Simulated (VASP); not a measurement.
# BaTiO3 in VASP: a series of runs

BaTiO3 is run at these levels: LDA; tasks: single point, relaxation of shape and atoms at fixed volume.

Everything below comes from runs of VASP 6.6.1. Logs are shortened: lines on timing, memory, paths and dates and some standing lists are left out, and cuts for length are marked.

## 1. The cell of the first run

It takes space group P4mm (No. 99, tetragonal). The conventional cell has a = 3.919 Å, b = 3.919 Å, c = 3.951 Å, α = 90.00°, β = 90.00°, γ = 90.00°. O (site symmetry 4mm) has 2 Ti at 1.87 to 2.08 Å within 2.5 Å. Within 2.6 Å of O (site symmetry 2mm) lie 2 Ti at 1.96 Å. Ti (site symmetry 4mm) has 6 O at 1.87 to 2.08 Å within 2.5 Å. Within 3.6 Å of Ba (site symmetry 4mm) lie 12 O at 2.75 to 2.82 Å and 8 Ti at 3.38 to 3.43 Å.

## 2. Single point, LDA (volume scaled by 0.99, then relaxed in part)

Contents of INCAR:

```
SYSTEM = BaTiO3
  PREC = Accurate
  ENCUT = 520
  EDIFF = 1E-6
  ISMEAR = 0
  SIGMA = 0.01
  LREAL = .False.
  LASPH = .True.
  NELM = 100
  ALGO = Normal
  ISIF = 2
  LWAVE = .False.
  LCHARG = .False.
  NBANDS = 28
```

Contents of KPOINTS:

```
Automatic mesh
0
Gamma
  8 8 8
  0 0 0
```

Contents of POSCAR:

```
BaTiO3
1.0
    3.9190054056      0.0000000000      0.0000000000
    0.0000000000      3.9190054056      0.0000000000
    0.0000000000      0.0000000000      3.9508273623
O Ti Ba
3 1 1
Direct
    0.5000000000      0.5000000000     -0.0021870127
    0.5000000000      0.0000000000      0.5027048502
    0.0000000000      0.5000000000      0.5027048502
    0.5000000000      0.5000000000      0.5251696425
    0.0000000000      0.0000000000      0.0146076698
```

Potentials or basis: VASP PAW LDA potentials, release 64 (O, Ti_sv, Ba_sv).

Started as:

```bash
$ cat potpaw_LDA.64/O/POTCAR potpaw_LDA.64/Ti_sv/POTCAR potpaw_LDA.64/Ba_sv/POTCAR > POTCAR
$ mpirun -np 1 vasp_std > vasp.out
```

OUTCAR:

```text
SYSTEM = BaTiO3
   PREC = Accurate
   ENCUT = 520
   EDIFF = 1E-6
   ISMEAR = 0
   LREAL = .False.
   LASPH = .True.
   NELM = 100
   ISIF = 2

 ion  position               nearest neighbor table
   1  0.500  0.500  0.998-   4 1.87   4 2.08   5 2.77   5 2.77   5 2.77   5 2.77
   2  0.500  0.000  0.503-   4 1.96   4 1.96   5 2.75   5 2.75   5 2.82   5 2.82
   3  0.000  0.500  0.503-   4 1.96   4 1.96   5 2.75   5 2.75   5 2.82   5 2.82
   4  0.500  0.500  0.525-   1 1.87   2 1.96   3 1.96   2 1.96   3 1.96   1 2.08   5 3.38   5 3.38
                             5 3.38   5 3.38   5 3.43   5 3.43   5 3.43   5 3.43
   5  0.000  0.000  0.015-   2 2.75   3 2.75   3 2.75   2 2.75   1 2.77   1 2.77   1 2.77   1 2.77
                             2 2.82   3 2.82   2 2.82   3 2.82   4 3.38   4 3.38   4 3.38   4 3.38

  LATTYP: Found a simple tetragonal cell.
 ALAT       =     3.9190054056
 C/A-ratio  =     1.0081199063

  Lattice vectors:

 A1 = (   3.9190054056,   0.0000000000,   0.0000000000)
 A2 = (   0.0000000000,   3.9190054056,   0.0000000000)
 A3 = (   0.0000000000,   0.0000000000,   3.9508273623)

Analysis of symmetry for initial positions (statically):
=====================================================================
 Subroutine PRICEL returns:
 Original cell was already a primitive cell.

 Routine SETGRP: Setting up the symmetry group for a
 simple tetragonal supercell.

 Subroutine GETGRP returns: Found  8 space group operations
 (whereof  8 operations were pure point group operations)
 out of a pool of 16 trial point group operations.

The static configuration has the point symmetry C_4v.

Analysis of symmetry for dynamics (positions and initial velocities):
=====================================================================
 Subroutine PRICEL returns:
 Original cell was already a primitive cell.

 Routine SETGRP: Setting up the symmetry group for a
 simple tetragonal supercell.

 Subroutine GETGRP returns: Found  8 space group operations
 (whereof  8 operations were pure point group operations)
 out of a pool of 16 trial point group operations.

The dynamic configuration has the point symmetry C_4v.

 Subroutine INISYM returns: Found  8 space group operations
 (whereof  8 operations are pure point group operations),
 and found     1 'primitive' translations

----------------------------------------------------------------------------------------

                                     Primitive cell

  volume of cell :      60.6792

  direct lattice vectors                    reciprocal lattice vectors
[... 97 lines left out ...]
   IBRION =     -1    ionic relax: 0-MD 1-quasi-New 2-CG
   NFREE  =      0    steps in history (QN), initial steepest desc. (CG)
   ISIF   =      2    stress and relaxation
   ISYM   =      2    0-nonsym 1-usesym 2-fastsym
   POTIM  = 0.5000    time-step for ionic-motion
   TEBEG  =    0.0;   TEEND  =   0.0 temperature during run
   PSTRESS=    0.0 pullay stress
   NELECT =      40.0000    total number of electrons
   NUPDOWN=      -1.0000    fix difference up-down
   EMIN   =  10.00;   EMAX   =-10.00  energy-range for DOS
   EFERMI =   0.00;   METHOD = LEGACY
   ISMEAR =     0;   SIGMA  =   0.01  broadening in eV -4-tet -1-fermi 0-gaus
   EFERMI_NEDOS =   21; number of points for ismear=-14 and -15
   IALGO  =     38    algorithm
   IMIX   =      4    mixing-type and parameters
     AMIX     =   0.40;   BMIX     =  1.00
     AMIX_MAG =   1.60;   BMIX_MAG =  1.00
  volume/ion in A,a.u.               =      12.14        81.90
  Fermi-wavevector in a.u.,A,eV,Ry     =   1.424781  2.692446 27.619854  2.030002
  Thomas-Fermi vector in A             =   2.545236
   LORBIT       =      0    0 simple, 1 ext, 2 COOP (PROOUT), +10 PAW based schemes
   GGA     = CA    functional components
   LHFCALC =     F    Hartree Fock is set to
   AEXX    =    0.0000 exact exchange contribution
   IVDW    =     0    specifies the selected vdW correction
   LEPSILON=     F    determine dielectric tensor
   LRPA    =     F    only Hartree local field effects (RPA)
 non-spin polarized calculation
 Gauss-broadening in eV      SIGMA  =   0.01
  energy-cutoff  :      520.00
  volume of cell :       60.68
 maximum number of plane-waves:      1653
 NGX is ok and might be reduce to    30
   NGX = 15   NGY = 15   NGZ = 15

 number of electron      40.0000000 magnetization

 Free energy of the ion-electron system (eV)
  ---------------------------------------------------
  ext. energy  EPLUGINS =         0.00000000
  ---------------------------------------------------
  free energy    TOTEN  =       -44.14512005 eV

  energy without entropy =      -44.14512005  energy(sigma->0) =      -44.14512005

 E-fermi :   4.0846     XC(G=0): -12.0181

 val. band max:        4.0064992105   @ k =   0.5000   0.5000   0.5000
 cond. band min:       5.7868572274   @ k =   0.0000   0.0000   0.0000
 fundamental gap:      1.7803580169
 Fermi energy:         4.0846110624

 k-point     1 :       0.0000    0.0000    0.0000
  band No.  band energies     occupation
      1     -51.6171      2.00000
      2     -28.2971      2.00000
      3     -28.2674      2.00000
      4     -28.2674      2.00000
      5     -20.5925      2.00000
      6     -12.7313      2.00000
[... 733 lines left out ...]
     27      12.1209      0.00000
     28      13.0231      0.00000

 [... further k-points ...]

------------------------ aborting loop because EDIFF is reached ----------------------------------------

  FORCE on cell =-STRESS in cart. coord.  units (eV):
  Direction    XX          YY          ZZ          XY          YZ          ZX
  --------------------------------------------------------------------------------------
  -------------------------------------------------------------------------------------
  Total        1.5587471      1.5587471      1.5830764      0.0000000     -0.0000000      0.0000000
  in kB       41.1572616     41.1572616     41.7996537      0.0000000     -0.0000000      0.0000000
  external PRESSURE =      41.3713923 kB  Pullay stress =       0.0000000 kB

 VOLUME and BASIS-vectors are now :
 -----------------------------------------------------------------------------
  energy-cutoff  :      520.00
  volume of cell :       60.68
      direct lattice vectors                 reciprocal lattice vectors
     3.919005406  0.000000000  0.000000000     0.255166783  0.000000000  0.000000000
     0.000000000  3.919005406  0.000000000     0.000000000  0.255166783  0.000000000
     0.000000000  0.000000000  3.950827362     0.000000000  0.000000000  0.253111541

 POSITION                                       TOTAL-FORCE (eV/Angst)
 -----------------------------------------------------------------------------------
      1.95950      1.95950      3.94219         0.000000      0.000000      0.061866
      1.95950      0.00000      1.98610         0.000000      0.000000      0.013325
      0.00000      1.95950      1.98610         0.000000      0.000000      0.013325
      1.95950      1.95950      2.07485        -0.000000     -0.000000     -0.060239
      0.00000      0.00000      0.05771         0.000000      0.000000     -0.028277
 -----------------------------------------------------------------------------------
    total drift:                                0.000000      0.000000      0.000261

  FREE ENERGIE OF THE ION-ELECTRON SYSTEM (eV)
  ---------------------------------------------------
  free  energy   TOTEN  =       -44.1451200537 eV

  energy  without entropy=      -44.1451200537  energy(sigma->0) =      -44.14512005
```

stdout:

```text
POSCAR found type information on POSCAR O TiBa
 POSCAR found :  3 types and       5 ions
 scaLAPACK will be used
 LDA part: xc-table for (Slater(with rela. corr.)+CA(PZ))
 , standard interpolation
 POSCAR, INCAR and KPOINTS ok, starting setup
 FFT: planning ... GRIDC
 FFT: planning ... GRID_SOFT
 FFT: planning ... GRID
 WAVECAR not read
 entering main loop
```

It took 51 s on 1 thread of Intel Xeon 6975P-C (Granite Rapids), shared host; peak memory 0.24 GiB.

What came out:

```yaml
Free_energy: -44.1451 eV
Pressure: 4.1 GPa
Largest_force: 0.062 eV/Å
Band_gap_on_the_k_mesh: 1.78 eV, indirect (least direct gap 2.01 eV)
```

Forces on the atoms (eV/Å):
```
O    0.000  0.000  0.062
O    0.000  0.000  0.013
O    0.000  0.000  0.013
Ti   0.000  0.000 -0.060
Ba   0.000  0.000 -0.028
```

Caveat: spin-orbit coupling is left out, which moves the levels of the heavy elements.

## 3. Relaxation of shape and atoms at fixed volume, LDA (volume scaled by 0.99)

Contents of INCAR:

```
SYSTEM = BaTiO3
PREC     = Accurate       ! precision mode
ENCUT    = 600            ! plane-wave cutoff, eV
EDIFF    = 1E-6           ! SCF threshold, eV
ISMEAR   = 0              ! smearing method
SIGMA    = 0.01           ! smearing width, eV
LREAL    = .FALSE.        ! projectors in reciprocal space
LASPH    = .TRUE.         ! aspherical terms in the spheres
NELM     = 100            ! most SCF steps
ALGO     = Normal         ! electronic algorithm
ISIF     = 4              ! what is computed and relaxed
LWAVE    = .FALSE.        ! write WAVECAR
LCHARG   = .FALSE.        ! write CHGCAR
IBRION   = 2              ! ionic algorithm
NSW      = 80             ! ionic steps
EDIFFG   = -0.001         ! ionic threshold
```

Contents of KPOINTS:

```
Automatic mesh
0
G
  8 8 8
  0 0 0
```

Contents of POSCAR:

```
BaTiO3
1.0
    3.9295849332      0.0000000000      0.0000000000
    0.0000000000      3.9295849332      0.0000000000
    0.0000000000      0.0000000000      3.9295825631
O Ti Ba
3 1 1
Direct
    0.5000000000      0.5000000000      0.0085826932
    0.5000000000      0.0000000000      0.5085890178
    0.0000000000      0.5000000000      0.5085890178
    0.5000000000      0.5000000000      0.5086297134
    0.0000000000      0.0000000000      0.0086095578
```

Potentials or basis: VASP PAW LDA potentials, release 64 (O, Ti_sv, Ba_sv).

Started as:

```bash
$ cat potpaw_LDA.64/O/POTCAR potpaw_LDA.64/Ti_sv/POTCAR potpaw_LDA.64/Ba_sv/POTCAR > POTCAR
$ mpirun -np 1 vasp_std > vasp.out
```

OUTCAR:

```text
SYSTEM = BaTiO3
   PREC = Accurate
   ENCUT = 600
   EDIFF = 1E-6
   ISMEAR = 0
   LREAL = .FALSE.
   LASPH = .TRUE.
   NELM = 100
   ISIF = 4
   IBRION = 2
   NSW = 80
   EDIFFG = -0.001

 ion  position               nearest neighbor table
   1  0.500  0.500  0.009-   4 1.96   4 1.96   5 2.78   5 2.78   5 2.78   5 2.78
   2  0.500  0.000  0.509-   4 1.96   4 1.96   5 2.78   5 2.78   5 2.78   5 2.78
   3  0.000  0.500  0.509-   4 1.96   4 1.96   5 2.78   5 2.78   5 2.78   5 2.78
   4  0.500  0.500  0.509-   1 1.96   2 1.96   3 1.96   2 1.96   3 1.96   1 1.96   5 3.40   5 3.40
[... 857 lines left out ...]
  -------------------------------------------------------------------------------------
  Total        1.1634614      1.1634614      1.1637350      0.0000000     -0.0000000      0.0000000
  in kB       30.7201116     30.7201116     30.7273351      0.0000000     -0.0000000      0.0000000
  external PRESSURE =      30.7225194 kB  Pullay stress =       0.0000000 kB

 VOLUME and BASIS-vectors are now :
 -----------------------------------------------------------------------------
  energy-cutoff  :      600.00
  volume of cell :       60.68
      direct lattice vectors                 reciprocal lattice vectors
     3.929584933  0.000000000  0.000000000     0.254479803  0.000000000  0.000000000
     0.000000000  3.929584933  0.000000000     0.000000000  0.254479803  0.000000000
     0.000000000  0.000000000  3.929582563     0.000000000  0.000000000  0.254479957

 POSITION                                       TOTAL-FORCE (eV/Angst)
 -----------------------------------------------------------------------------------
      1.96479      1.96479      0.03373        -0.000000      0.000000     -0.000243
      1.96479      0.00000      1.99854        -0.000000     -0.000000     -0.000007
      0.00000      1.96479      1.99854         0.000000      0.000000     -0.000007
      1.96479      1.96479      1.99870         0.000000     -0.000000      0.000217
      0.00000      0.00000      0.03383         0.000000     -0.000000      0.000040
 -----------------------------------------------------------------------------------
    total drift:                                0.000000     -0.000000     -0.000306

  FREE ENERGIE OF THE ION-ELECTRON SYSTEM (eV)
  ---------------------------------------------------
  free  energy   TOTEN  =       -44.1520360201 eV

  energy  without entropy=      -44.1520360201  energy(sigma->0) =      -44.15203602

 reached required accuracy - stopping structural energy minimisation
```

CONTCAR:

```text
BaTiO3
   1.00000000000000
     3.9295849332000001    0.0000000000000000    0.0000000000000000
     0.0000000000000000    3.9295849332000001    0.0000000000000000
     0.0000000000000000    0.0000000000000000    3.9295825630999999
  O               Ti              Ba
     3     1     1
Direct
     0.5000000000000000    0.5000000000000000    0.0085826931999975
     0.5000000000000000    0.0000000000000000    0.5085890177999985
     0.0000000000000000    0.5000000000000000    0.5085890177999985
     0.5000000000000000    0.5000000000000000    0.5086297133999977
     0.0000000000000000    0.0000000000000000    0.0086095577999998

  0.00000000E+00  0.00000000E+00  0.00000000E+00
  0.00000000E+00  0.00000000E+00  0.00000000E+00
  0.00000000E+00  0.00000000E+00  0.00000000E+00
  0.00000000E+00  0.00000000E+00  0.00000000E+00
  0.00000000E+00  0.00000000E+00  0.00000000E+00
```

It took 39 s on 1 thread of Intel Xeon 6975P-C (Granite Rapids), shared host; peak memory 0.26 GiB.

Results:

| Quantity | Value |
| --- | --- |
| Free energy | -44.1520 eV |
| Pressure after relaxing | 3.1 GPa |
| Band gap on the k mesh | 1.76 eV, indirect (least direct gap 1.84 eV) |

Final structure:
```
CELL_PARAMETERS angstrom
3.92958 0.00000 0.00000
0.00000 3.92958 0.00000
0.00000 0.00000 3.92958
ATOMIC_POSITIONS crystal
O 0.50000 0.50000 0.00858
O 0.50000 0.00000 0.50859
O 0.00000 0.50000 0.50859
Ti 0.50000 0.50000 0.50863
Ba 0.00000 0.00000 0.00861
```

Levels at points of the mesh, in eV from the valence-band top:
```csv
k point,band 17,band 18,band 19,band 20,band 21,band 22,band 23,band 24
"(0.00, 0.00, 0.00)",-1.20,-0.08,-0.08,-0.08,1.76,1.76,1.76,4.32
"(0.50, 0.00, 0.00)",-1.92,-1.92,-0.71,-0.71,1.95,3.74,3.74,4.35
"(0.00, 0.00, 0.50)",-1.92,-1.92,-0.71,-0.71,1.95,3.74,3.74,4.35
"(0.50, 0.50, 0.00)",-1.70,-0.83,-0.83,-0.10,3.75,3.75,4.18,5.27
"(0.00, 0.50, 0.50)",-1.70,-0.83,-0.83,-0.10,3.75,3.75,4.18,5.27
"(0.50, 0.50, 0.50)",-2.37,0.00,0.00,0.00,4.49,4.49,4.49,6.91
```

Caveat: the relaxation stopped at its first step, so nothing moved; spin-orbit coupling is left out, which moves the levels of the heavy elements.
